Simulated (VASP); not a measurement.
# LaPb3 (Pm-3m) in VASP: single point with r2SCAN

Aim: the single point of LaPb3 with r2SCAN.

Everything below comes from runs of VASP 6.6.1. Logs are shortened: lines on timing, memory, paths and dates and some standing lists are left out, and cuts for length are marked.

**1. The cell of the first run**

Symmetry: Pm-3m, No. 221, cubic system. Conventional cell: a = 4.978 Å, b = 4.978 Å, c = 4.978 Å, α = 90.00°, β = 90.00°, γ = 90.00°. Within 4.6 Å of La (site symmetry m-3m) lie 12 Pb at 3.52 Å. Within 4.6 Å of Pb (site symmetry 4/mmm) lie 4 La at 3.52 Å and 8 Pb at 3.52 Å.

**2. Single point, r2SCAN**

POSCAR reads:

```
LaPb3
1.0
    4.9775069900      0.0000000000      0.0000000000
    0.0000000000      4.9775069900      0.0000000000
    0.0000000000      0.0000000000      4.9775069900
La Pb
1 3
Direct
    0.0000000000      0.0000000000      0.0000000000
    0.0000000000      0.5000000000      0.5000000000
    0.5000000000      0.0000000000      0.5000000000
    0.5000000000      0.5000000000      0.0000000000
```

INCAR.step1 reads:

```
SYSTEM = LaPb3
  PREC = Accurate
  ENCUT = 520
  ISMEAR = 0
  SIGMA = 0.2606
  LREAL = .FALSE.
  LASPH = .TRUE.
  NELM = 100
  NBANDS = 34
  GGA = PE
  ALGO = Normal
  EDIFF = 1E-4
  LWAVE = .TRUE.
  LCHARG = .FALSE.
```

INCAR.step2 reads:

```
SYSTEM = LaPb3
  PREC = Accurate
  ENCUT = 520
  EDIFF = 1E-6
  ISMEAR = 0
  SIGMA = 0.2606
  LREAL = .FALSE.
  LASPH = .TRUE.
  NELM = 100
  ALGO = Normal
  ISIF = 2
  LWAVE = .FALSE.
  LCHARG = .FALSE.
  METAGGA = R2SCAN
  LMIXTAU = .TRUE.
  NBANDS = 34
  ISTART = 1
```

KPOINTS reads:

```
regular mesh
0
G
  7 7 7
  0 0 0
```

Potentials or basis: VASP PAW PBE potentials, release 64 (La, Pb_d).

Run with:

```
cat potpaw_PBE.64/La/POTCAR potpaw_PBE.64/Pb_d/POTCAR > POTCAR
cp INCAR.step1 INCAR
mpirun -np 1 vasp_std > vasp.out
cp INCAR.step2 INCAR
mpirun -np 1 vasp_std > vasp.out
```

OUTCAR:

```text
SYSTEM = LaPb3
   PREC = Accurate
   ENCUT = 520
   EDIFF = 1E-6
   ISMEAR = 0
   LREAL = .FALSE.
   LASPH = .TRUE.
   NELM = 100
   ISIF = 2
   METAGGA = R2SCAN
   ISTART = 1

 ion  position               nearest neighbor table
   1  0.000  0.000  0.000-   2 3.52   3 3.52   4 3.52   2 3.52   3 3.52   2 3.52   4 3.52   2 3.52
                             3 3.52   4 3.52   3 3.52   4 3.52
   2  0.000  0.500  0.500-   1 3.52   3 3.52   4 3.52   1 3.52   4 3.52   1 3.52   3 3.52   1 3.52
                             3 3.52   4 3.52   4 3.52   3 3.52
   3  0.500  0.000  0.500-   1 3.52   2 3.52   4 3.52   1 3.52   4 3.52   2 3.52   4 3.52   4 3.52
                             1 3.52   2 3.52   1 3.52   2 3.52
   4  0.500  0.500  0.000-   1 3.52   2 3.52   3 3.52   2 3.52   3 3.52   1 3.52   3 3.52   3 3.52
                             1 3.52   2 3.52   2 3.52   1 3.52

  LATTYP: Found a simple cubic cell.
 ALAT       =     4.9775069900

  Lattice vectors:

 A1 = (   4.9775069900,   0.0000000000,   0.0000000000)
 A2 = (   0.0000000000,   4.9775069900,   0.0000000000)
 A3 = (   0.0000000000,   0.0000000000,   4.9775069900)

Analysis of symmetry for initial positions (statically):
=====================================================================
 Subroutine PRICEL returns:
 Original cell was already a primitive cell.

 Routine SETGRP: Setting up the symmetry group for a
 simple cubic supercell.

 Subroutine GETGRP returns: Found 48 space group operations
 (whereof 48 operations were pure point group operations)
 out of a pool of 48 trial point group operations.

The static configuration has the point symmetry O_h .

Analysis of symmetry for dynamics (positions and initial velocities):
=====================================================================
 Subroutine PRICEL returns:
 Original cell was already a primitive cell.

 Routine SETGRP: Setting up the symmetry group for a
 simple cubic supercell.

 Subroutine GETGRP returns: Found 48 space group operations
 (whereof 48 operations were pure point group operations)
 out of a pool of 48 trial point group operations.

The dynamic configuration has the point symmetry O_h .

 Subroutine INISYM returns: Found 48 space group operations
 (whereof 48 operations are pure point group operations),
 and found     1 'primitive' translations

----------------------------------------------------------------------------------------

                                     Primitive cell

  volume of cell :     123.3206

  direct lattice vectors                    reciprocal lattice vectors
     4.977506990  0.000000000  0.000000000     0.200903786  0.000000000  0.000000000
     0.000000000  4.977506990  0.000000000     0.000000000  0.200903786  0.000000000
     0.000000000  0.000000000  4.977506990     0.000000000  0.000000000  0.200903786

  length of vectors
     4.977506990  4.977506990  4.977506990     0.200903786  0.200903786  0.200903786

  position of ions in fractional coordinates (direct lattice)
     0.000000000  0.000000000  0.000000000
     0.000000000  0.500000000  0.500000000
     0.500000000  0.000000000  0.500000000
     0.500000000  0.500000000  0.000000000

  ion indices of the primitive-cell ions
   primitive index   ion index
                 1           1
                 2           2
                 3           3
                 4           4

----------------------------------------------------------------------------------------

 KPOINTS: regular mesh

Automatic generation of k-mesh.
 Grid dimensions read from file:
 generate k-points for:    7    7    7

 Generating k-lattice:

  Cartesian coordinates                     Fractional coordinates (reciprocal lattice)
     0.028700541  0.000000000  0.000000000     0.142857143  0.000000000  0.000000000
     0.000000000  0.028700541  0.000000000     0.000000000  0.142857143  0.000000000
     0.000000000  0.000000000  0.028700541     0.000000000  0.000000000  0.142857143

  Length of vectors
     0.028700541  0.028700541  0.028700541

  Shift w.r.t. Gamma in fractional coordinates (k-lattice)
     0.000000000  0.000000000  0.000000000

 Subroutine IBZKPT returns following result:
 ===========================================

 Found     20 irreducible k-points:

 Following reciprocal coordinates:
            Coordinates               Weight
  0.000000  0.000000  0.000000      1.000000
  0.142857  0.000000  0.000000      6.000000
  0.285714  0.000000  0.000000      6.000000
  0.428571  0.000000  0.000000      6.000000
  0.142857  0.142857  0.000000     12.000000
  0.285714  0.142857  0.000000     24.000000
[... 12 lines left out ...]
  0.428571  0.428571  0.285714     24.000000
  0.428571  0.428571  0.428571      8.000000
   k-points           NKPTS =     20   k-points in BZ     NKDIM =     20   number of bands    NBANDS=     34
   number of dos      NEDOS =    301   number of ions     NIONS =      4
   total plane-waves  NPLWV =  64000
   dimension x,y,z NGX =    40 NGY =   40 NGZ =   40
   dimension x,y,z NGXF=    80 NGYF=   80 NGZF=   80
   ions per type =               1   3
   NGX,Y,Z   is equivalent  to a cutoff of  13.36, 13.36, 13.36 a.u.
   NGXF,Y,Z  is equivalent  to a cutoff of  26.72, 26.72, 26.72 a.u.
 SYSTEM =  LaPb3
   PREC   = accura    normal or accurate (medium, high low for compatibility)
   ISTART =      1    job   : 0-new  1-cont  2-samecut
   ICHARG =      0    charge: 1-file 2-atom 10-const
   ISPIN  =      1    spin polarized calculation?
   LNONCOLLINEAR =      F non collinear calculations
   LSORBIT =      F    spin-orbit coupling
   LASPH  =      T    aspherical Exc in radial PAW
   ENCUT  =  520.0 eV  38.22 Ry    6.18 a.u.   9.25  9.25  9.25*2*pi/ulx,y,z
   NELM   =    100;   NELMIN=  2; NELMDL=  0     # of ELM steps
   EDIFF  = 0.1E-05   stopping-criterion for ELM
   LREAL  =      F    real-space projection
   EDIFFG = 0.1E-04   stopping-criterion for IOM
   NSW    =      0    number of steps for IOM
   IBRION =     -1    ionic relax: 0-MD 1-quasi-New 2-CG
   NFREE  =      0    steps in history (QN), initial steepest desc. (CG)
   ISIF   =      2    stress and relaxation
   ISYM   =      2    0-nonsym 1-usesym 2-fastsym
   POTIM  = 0.5000    time-step for ionic-motion
   TEBEG  =    0.0;   TEEND  =   0.0 temperature during run
   PSTRESS=    0.0 pullay stress
   NELECT =      53.0000    total number of electrons
   NUPDOWN=      -1.0000    fix difference up-down
   EMIN   =  10.00;   EMAX   =-10.00  energy-range for DOS
   EFERMI =   0.00;   METHOD = LEGACY
   ISMEAR =     0;   SIGMA  =   0.26  broadening in eV -4-tet -1-fermi 0-gaus
   EFERMI_NEDOS =   21; number of points for ismear=-14 and -15
   IALGO  =     38    algorithm
   IMIX   =      4    mixing-type and parameters
     AMIX     =   0.40;   BMIX     =  1.00
     AMIX_MAG =   1.60;   BMIX_MAG =  1.00
  volume/ion in A,a.u.               =      30.83       208.05
  Fermi-wavevector in a.u.,A,eV,Ry     =   1.235440  2.334643 20.766727  1.526311
  Thomas-Fermi vector in A             =   2.370089
   LORBIT       =      0    0 simple, 1 ext, 2 COOP (PROOUT), +10 PAW based schemes
   METAGGA = R2SCAN    functional components
   LHFCALC =     F    Hartree Fock is set to
   AEXX    =    0.0000 exact exchange contribution
   IVDW    =     0    specifies the selected vdW correction
   LEPSILON=     F    determine dielectric tensor
   LRPA    =     F    only Hartree local field effects (RPA)
 non-spin polarized calculation
 Gauss-broadening in eV      SIGMA  =   0.26
  energy-cutoff  :      520.00
  volume of cell :      123.32
 maximum number of plane-waves:      3341
 NGX is ok and might be reduce to    40
   NGX = 19   NGY = 19   NGZ = 19

 number of electron      53.0000002 magnetization

 Free energy of the ion-electron system (eV)
  ---------------------------------------------------
  ext. energy  EPLUGINS =         0.00000000
  ---------------------------------------------------
  free energy    TOTEN  =      -200.84227637 eV

  energy without entropy =     -200.77879628  energy(sigma->0) =     -200.81053632

 E-fermi :   7.8577     XC(G=0): -10.9167

 val. band max:        7.8468225156   @ k =   0.1429   0.0000   0.0000
 cond. band min:       7.8615614319   @ k =   0.2857   0.2857   0.1429
 fundamental gap:      0.0147389162
 Fermi energy:         7.8577072633

 k-point     1 :       0.0000    0.0000    0.0000
  band No.  band energies     occupation
      1     -26.5776      2.00000
      2      -9.8770      2.00000
      3      -9.8770      2.00000
      4      -9.8770      2.00000
      5      -9.7873      2.00000
      6      -9.7873      2.00000
[... 26 lines left out ...]
     33       9.6341      0.00000
     34       9.7665      0.00000

 k-point     2 :       0.1429    0.0000    0.0000
  band No.  band energies     occupation
      1     -26.5771      2.00000
      2      -9.9600      2.00000
      3      -9.9441      2.00000
      4      -9.9441      2.00000
      5      -9.7839      2.00000
      6      -9.7470      2.00000
[... 26 lines left out ...]
     33       9.7644      0.00000
     34       9.7986      0.00000

 k-point     3 :       0.2857    0.0000    0.0000
  band No.  band energies     occupation
      1     -26.5759      2.00000
      2     -10.0753      2.00000
      3     -10.0336      2.00000
      4     -10.0336      2.00000
      5      -9.7759      2.00000
      6      -9.6843      2.00000
[... 26 lines left out ...]
     33       9.8059      0.00000
     34       9.8802      0.00000

 k-point     4 :       0.4286    0.0000    0.0000
  band No.  band energies     occupation
      1     -26.5750      2.00000
      2     -10.1476      2.00000
      3     -10.0866      2.00000
      4     -10.0866      2.00000
      5      -9.7689      2.00000
      6      -9.6259      2.00000
[... 26 lines left out ...]
     33       9.8169      0.00000
     34       9.8987      0.00000

 k-point     5 :       0.1429    0.1429    0.0000
  band No.  band energies     occupation
      1     -26.5766      2.00000
      2     -10.0357      2.00000
      3      -9.9894      2.00000
      4      -9.9284      2.00000
      5      -9.7598      2.00000
      6      -9.7590      2.00000
[... 473 lines left out ...]
 k-point    18 :       0.4286    0.2857    0.2857
  band No.  band energies     occupation
      1     -26.5727      2.00000
      2     -10.1433      2.00000
      3     -10.0264      2.00000
      4     -10.0078      2.00000
      5      -9.7077      2.00000
      6      -9.6705      2.00000
[... 26 lines left out ...]
     33       9.8498      0.00000
     34      10.0164      0.00000

 k-point    19 :       0.4286    0.4286    0.2857
  band No.  band energies     occupation
      1     -26.5722      2.00000
      2     -10.0993      2.00000
      3      -9.9958      2.00000
      4      -9.9909      2.00000
      5      -9.6952      2.00000
      6      -9.6713      2.00000
[... 26 lines left out ...]
     33       9.8489      0.00000
     34      10.2151      0.00000

 k-point    20 :       0.4286    0.4286    0.4286
  band No.  band energies     occupation
      1     -26.5717      2.00000
      2     -10.0070      2.00000
      3      -9.9494      2.00000
      4      -9.9494      2.00000
      5      -9.6992      2.00000
      6      -9.6852      2.00000
[... 26 lines left out ...]
     33       9.8704      0.00000
     34      10.6347      0.00000

------------------------ aborting loop because EDIFF is reached ----------------------------------------

  FORCE on cell =-STRESS in cart. coord.  units (eV):
  Direction    XX          YY          ZZ          XY          YZ          ZX
  --------------------------------------------------------------------------------------
  -------------------------------------------------------------------------------------
  Total       -0.7103041     -0.7103041     -0.7103041      0.0000000      0.0000000     -0.0000000
  in kB       -9.2282486     -9.2282486     -9.2282486      0.0000000      0.0000000     -0.0000000
  external PRESSURE =      -9.2282486 kB  Pullay stress =       0.0000000 kB

 VOLUME and BASIS-vectors are now :
 -----------------------------------------------------------------------------
  energy-cutoff  :      520.00
  volume of cell :      123.32
      direct lattice vectors                 reciprocal lattice vectors
     4.977506990  0.000000000  0.000000000     0.200903786  0.000000000  0.000000000
     0.000000000  4.977506990  0.000000000     0.000000000  0.200903786  0.000000000
     0.000000000  0.000000000  4.977506990     0.000000000  0.000000000  0.200903786

 POSITION                                       TOTAL-FORCE (eV/Angst)
 -----------------------------------------------------------------------------------
      0.00000      0.00000      0.00000         0.000000      0.000000      0.000000
      0.00000      2.48875      2.48875         0.000000      0.000000      0.000000
      2.48875      0.00000      2.48875         0.000000      0.000000      0.000000
      2.48875      2.48875      0.00000         0.000000      0.000000      0.000000
 -----------------------------------------------------------------------------------
    total drift:                                0.000000     -0.000000     -0.000000

  FREE ENERGIE OF THE ION-ELECTRON SYSTEM (eV)
  ---------------------------------------------------
  free  energy   TOTEN  =      -200.8422763684 eV

  energy  without entropy=     -200.7787962776  energy(sigma->0) =     -200.81053632
```

Wall time 5.6 min (1 thread of Intel Xeon Platinum 8259CL at 2.50GHz (Skylake/Cascade Lake), shared host); peak memory 0.31 GiB.

What came out:

- Free energy: -200.8423 eV
- Pressure: -0.9 GPa
- Band gap on the k mesh: zero (an odd number of electrons rules out a gap without spin polarisation)

Caveat: so wide a smearing shifts energies and pressures; the PAW data sets were made with another functional, which shifts forces and pressure a little; spin-orbit coupling is left out, which moves the levels of the heavy elements.
